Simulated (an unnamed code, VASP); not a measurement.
# Cross-check of SiO2 (Quartz high) between VASP and the unnamed code

One calculation is typed for both programs; each brings its own data sets. How far apart do they land? The cell is taken from a series of runs on this material, whose earlier steps may have relaxed, scaled, displaced or heated it; both programs get it as it stands.

Program: the unnamed code. Level of theory: plane waves, with VASP 6.6.1 beside it; PBEsol. Results are calculated unless marked as measured.

## 1. Set-up

Symmetry: P6_222, No. 180, hexagonal system. Conventional cell: a = 5.081 Å, b = 5.081 Å, c = 5.560 Å, α = 90.00°, β = 90.00°, γ = 120.00°. Nearest to Si lie 4 O at 1.62 Å. Nearest to O lie 2 Si at 1.62 Å. Farther neighbours and most contacts between anions are not listed.

## 2. The unnamed code: zone-centre phonons, PBEsol

The unnamed code runs on its PAW soft_1 files.

Second derivatives magnify differences that forces hide, and they need a tight electronic threshold.

File input.yaml:

```yaml
crystal:
  lattice:
    - [5.0808409982, 0.0, 0.0]
    - [-2.5404204991, 4.4001373771, 0.0]
    - [0.0, 0.0, 5.5596780396]
  atoms:
    - { symbol: Si, position: [0.5, 0.5, 0.3333333333] }
    - { symbol: Si, position: [0.0, 0.5, 0.6666666667] }
    - { symbol: Si, position: [0.5, 0.0, 0.0] }
    - { symbol: O, position: [0.2077296705, 0.7922703295, 0.8333333333] }
    - { symbol: O, position: [0.415459341, 0.2077296705, 0.1666666667] }
    - { symbol: O, position: [0.2077296705, 0.415459341, 0.5] }
    - { symbol: O, position: [0.7922703295, 0.2077296705, 0.8333333333] }
    - { symbol: O, position: [0.584540659, 0.7922703295, 0.1666666667] }
    - { symbol: O, position: [0.7922703295, 0.584540659, 0.5] }
kpoints:
  mp_grid: { grid: [6, 6, 4] }
hamiltonian:
  xc: pbesol
  pseudopotentials: { kind: paw, paw: { folder: soft_1 }, xc_functional: pbe }
scf:
  occupations: { method: fixed }
output:
  eigenvalues: true
basis:
  ecutwfc: 600.0
phonons:
  method: dfpt
  dielectric: true
  rigid_motions: translations
```

On the command line:

```bash
$ dft run input.yaml --threads 8 --pin off --max-ram 16384MiB --backend cpu --events-out ev --progress --plain --runs-dir out
```

Numbers of over 12 decimals in the logs are rounded to 6 here.

Log:

```text
Engine: dft, aarch64-unknown-linux-gnu
Pseudopotentials: kind: paw
Pseudopotential: Si, paw, valence charge 4, recommended cutoff 420 eV (normal), soft_1/Si.paw
Pseudopotential: O, paw, valence charge 6, recommended cutoff 420 eV (normal), soft_1/O.paw
Functional definition: PBEsol
  exchange = pbesol_x
  correlation = pbesol_c
Crystal: 9 atoms, lattice volume = 124.294 Å³
Basis set: ecut = 600 eV, 4145 PW (Γ), exchange–correlation on 90×90×90 points (8 copies of the dense FFT grid, shifted against one another)
Bands: 33, of which v1, the nominal top of the filled ones, is band 24 counted from 1 (23 counted from 0)
Symmetry: 12 space group operations
k-points: 76 of 144 (irreducible under 1 space group operation, time reversal used)
Non-local potential: Si, projectors of the file, l = 0: 2, l = 1: 2, l = 2: 1
Non-local potential: O, projectors of the file, l = 0: 2, l = 1: 2, l = 2: 1
PAW form: soft (Blöchl's): semilocal exchange-correlation on the pseudo side does not see the compensation charge
PAW frozen core: Si, regenerated for the run's functional, and the local potential with it (the file was generated under x = pbe(κ = 0.804, μ = 0.219515), c = pbe(β = 0.066725))
PAW frozen core: O, regenerated for the run's functional, and the local potential with it (the file was generated under x = pbe(κ = 0.804, μ = 0.219515), c = pbe(β = 0.066725))
PAW one-centre angular grid: Si, 110 points (default); XC on 64 Gauss nodes
PAW one-centre angular grid: O, 110 points (default); XC on 64 Gauss nodes
Initial density: superposition of atomic densities (chi_scale 0.1, normalization cell, long waves kept (reshape's long-wave potential 0.02 eV rms))
Initial wavefunctions: pseudopotential atomic-orbital guess
Functional: x = pbesol(κ = 0.804, μ = 0.123457), c = pbesol(β = 0.046)
SCF iter   1: F=—  HF=-5244.437565 eV  |F-HF|=—  |Δ(HF+E_count)|=         —  Δρ=1.20e-1  dr2=1.63e1  ethr=3.10e-3  ⟨swp⟩=5.0  Hψ=11027  notcnv=0  defer=400
preconditioner: auto → Resta (q_TF=auto, 2.328 Å⁻¹)  ε∞=2.7  [insulator: Δε(μ)=6.960 eV  Ē_g=17.815 eV  n_scr=22 (ndim 8)  ℏωp=23.1 eV  f_vac=0.013  ε∞_Penn≈2.7]
SCF iter   2: F=—  HF=-5239.941792 eV  |F-HF|=—  |Δ(HF+E_count)|=    4.50e0  Δρ=4.15e-2  dr2=8.86e-1  ethr=3.10e-3  ⟨swp⟩=3.9  Hψ=7054  notcnv=0  defer=427
SCF iter   3: F=—  HF=-5239.836716 eV  |F-HF|=—  |Δ(HF+E_count)|=   1.05e-1  Δρ=2.02e-2  dr2=2.91e-1  ethr=1.85e-3  ⟨swp⟩=2.0  Hψ=2517  notcnv=0  defer=519
SCF iter   4: F=—  HF=-5239.832043 eV  |F-HF|=—  |Δ(HF+E_count)|=   4.67e-3  Δρ=1.59e-3  dr2=2.92e-3  ethr=6.06e-4  ⟨swp⟩=3.0  Hψ=4319  notcnv=0  defer=526
SCF iter   5: F=—  HF=-5239.838211 eV  |F-HF|=—  |Δ(HF+E_count)|=   6.17e-3  Δρ=2.99e-4  dr2=1.59e-4  ethr=6.09e-6  ⟨swp⟩=3.1  Hψ=3894  notcnv=0  defer=531
SCF iter   6: F=—  HF=-5239.838493 eV  |F-HF|=—  |Δ(HF+E_count)|=   2.82e-4  Δρ=6.76e-5  dr2=6.82e-6  ethr=3.31e-7  ⟨swp⟩=2.1  Hψ=4264  notcnv=0  defer=530
SCF iter   7: F=—  HF=-5239.838510 eV  |F-HF|=—  |Δ(HF+E_count)|=   1.74e-5  Δρ=1.02e-5  dr2=9.14e-8  ethr=1.42e-8  ⟨swp⟩=2.0  Hψ=4289  notcnv=0  defer=524
SCF iter   8: F=—  HF=-5239.838544 eV  |F-HF|=—  |Δ(HF+E_count)|=   3.38e-5  Δρ=2.01e-6  dr2=5.30e-9  ethr=1.90e-10  ⟨swp⟩=2.9  Hψ=4545  notcnv=0  defer=369
SCF iter   9: F=—  HF=-5239.838544 eV  |F-HF|=—  |Δ(HF+E_count)|=   1.18e-8  Δρ=3.04e-7  dr2=1.42e-10  ethr=1.10e-11  ⟨swp⟩=2.0  Hψ=3844  notcnv=0  defer=369
SCF iter  10: F=-5239.838544 eV  HF=-5239.838544 eV  |F-HF|=9.09e-12  |Δ(HF+E_count)|=  2.64e-10  Δρ=6.56e-8  dr2=6.50e-12  ethr=1.00e-12  ⟨swp⟩=18.6  Hψ=19365  notcnv=0
SCF 1 converged in 10 iterations: F = -5239.838544 eV  dr2 = 6.50e-12
  greatest PAW one-centre occupation: 0.858 electrons in one spin orbital (limit 2), on the O atom at site 8 (counted from 0), in its partial waves of l = 0
DFPT response loops at Γ: preconditioner auto → none (the input reference at scf.mixing.eps_inf says where Resta's filter doesn't serve); β = 0.50; Broyden in place of MSR1
SCF converged after 10 iterations
Free energy (F): -5239.838544 eV
Harris-Foulkes:  -5239.838544 eV  (|F-HF|=9.09e-12)
Internal energy: -5239.838544 eV  (E = F + TS)
E sigma→0 (E₀):  -5239.838544 eV
Fermi energy:    1.646900 eV
--- Per-component energies (eV) ---
  E_band       = -250.997990
  E_kinetic    = 1161.583222
  E_local      = -3153.308566  (includes V_loc(G=0)·N_el)
  E_nonlocal   = 383.262274
  E_hartree    = 1161.244724
  E_xc         = -594.315665
  E_vxc        = -690.790030  (∫ρ·V_xc dr)
  E_paw        = -2442.696992  (= ΣΔE_a)
  E_vpaw       = -274.235617  (= ΣTr[D̂ρ^β])
  E_aug_tail   = 0.001223  (compensation charges beyond the density's cutoff)
  E_ewald      = -1755.915173
  E_core_change = 0.306410  (= ΣΔE_core)
  E_smearing   = -0.000000  (= −TS)
  E_closure    = 0.000000  (closes the sum)
  Σ components = -5239.838544   (vs F -5239.838544, Δ=0.00e0)
--- Band table (eV; the first three rows and the last of 76) ---
  k-point 0: bands = [... 20 lower, 0.6581, 1.1909, 1.1909, 1.4671, 7.1998, 10.4595, 10.4595, 10.7151, ... 5 higher]
  k-point 1: bands = [... 20 lower, 0.7002, 1.1632, 1.5313, 1.5805, 7.7532, 10.1657, 10.1911, 10.6422, ... 5 higher]
  k-point 2: bands = [... 20 lower, 0.5012, 1.3557, 1.6455, 1.6455, 9.0287, 9.0287, 9.9782, 11.2913, ... 5 higher]
  k-point 75: bands = [... 20 lower, 0.7414, 0.9276, 0.9609, 1.3094, 10.0169, 10.5704, 10.7999, 10.9537, ... 5 higher]
--- Phonons (Γ-DFPT): 4 representative perturbations + reference, on 76 of 144 k-points (Σ response iterations 14) ---
  k mesh reduced under 1 symmetry operation, with k and −k counted as one. Each operation leaves every solved perturbation unchanged. A smaller set is not considered because the run solves the response to a homogeneous field
  ASR residual: 1.078e-4 → 0.000e0 eV/Å²; symmetrization residual: 3.529e-5 eV/Å²
  ASR residual per site (eV/Å²): 9.66e-5 9.66e-5 1.08e-4 7.19e-5 7.19e-5 7.34e-5 7.19e-5 7.19e-5 7.34e-5
  Γ frequencies (cm⁻¹): -63.27 0.00 0.00 0.00 73.61 73.61 232.37 232.37 342.77 373.60 373.60 387.01 387.96 387.96 395.19 416.97 660.16 660.16 758.14 764.23 764.23 1071.81 1071.81 1075.92 1096.77 1176.38 1176.38
  ε∞ (high-frequency dielectric tensor):
        2.375544     0.000000    -0.000000
        0.000000     2.375544    -0.000000
        0.000000     0.000000     2.395523
  softest optical mode at Γ: -63.27 cm⁻¹; the repairs (sum rule, projections) moved no ω² at Γ by more than (4.19 cm⁻¹)²
  Born effective charges Z* (e; rows j = field, columns β = displacement):
    site 0:
         3.57248   -0.30742    0.00000
        -0.30742    3.21751    0.00000
         0.00000    0.00000    3.47809
    site 1:
         3.57248    0.30742    0.00000
         0.30742    3.21751    0.00000
         0.00000    0.00000    3.47809
    site 2:
         3.04002   -0.00000    0.00000
         0.00000    3.74997    0.00000
         0.00000    0.00000    3.47809
    site 3:
        -1.35940   -0.58560   -0.46457
        -0.58560   -2.03560   -0.80466
        -0.46568   -0.80659   -1.73905
    site 4:
        -1.35940    0.58560    0.46457
         0.58560   -2.03560   -0.80466
         0.46568   -0.80659   -1.73905
    site 5:
        -2.37369   -0.00000    0.92914
         0.00000   -1.02130    0.00000
         0.93137    0.00000   -1.73905
    site 6:
        -1.35940   -0.58560    0.46457
        -0.58560   -2.03560    0.80466
         0.46568    0.80659   -1.73905
    site 7:
[...]
site 8:
[...]
Z* charge neutrality: 1.243e-4 e pre-enforcement
  k-mesh period / interband length: 22.2 Å / 0.94 Å = 23.65 at k = (0.0000, 0.0000, 0.0000), direct gap 5.733 eV — 14 or more, which is no proof of convergence
  optical modes at Γ without the LO–TO term, one row a degenerate level:
      ω (cm⁻¹)  modes    IR ((D/Å)²/amu)
[...]
optical modes at Γ + LO–TO along q̂ = [1.0000, 0.0000, 0.0000]:
      ω (cm⁻¹)  modes    IR ((D/Å)²/amu)
[...]
optical modes at Γ + LO–TO along q̂ = [0.0000, 1.0000, 0.0000]:
      ω (cm⁻¹)  modes    IR ((D/Å)²/amu)
[...]
optical modes at Γ + LO–TO along q̂ = [0.0000, 0.0000, 1.0000]:
      ω (cm⁻¹)  modes    IR ((D/Å)²/amu)
[...]
480.83      1             7.4290
        660.16      2             0.0000
        758.14      1             0.0000
        764.23      2             6.5443
       1071.81      2            93.5240
       1096.77      1             0.0000
       1176.38      2             0.0000
       1239.89      1            56.0545
```

It took 66 s on 8 threads of Arm Neoverse V2, shared host; peak memory 2.2 GiB.

(Part 1 of 3 ends here.)

[Lines on the potential files, build, host, timing and source positions are cut from VASP's logs without a mark.]

[Logs are printed without paths, hosts, clocks, repeated set-up lines and the standing remarks that a program may print on its own settings, such as how far it seeks lower states.]

[Hosts, paths, dates, database ids (printed as entryN), source tags and the programs' standing remarks are cut or masked in the printed files.]

[VASP runs that did not converge can be left out without a line of their own.]
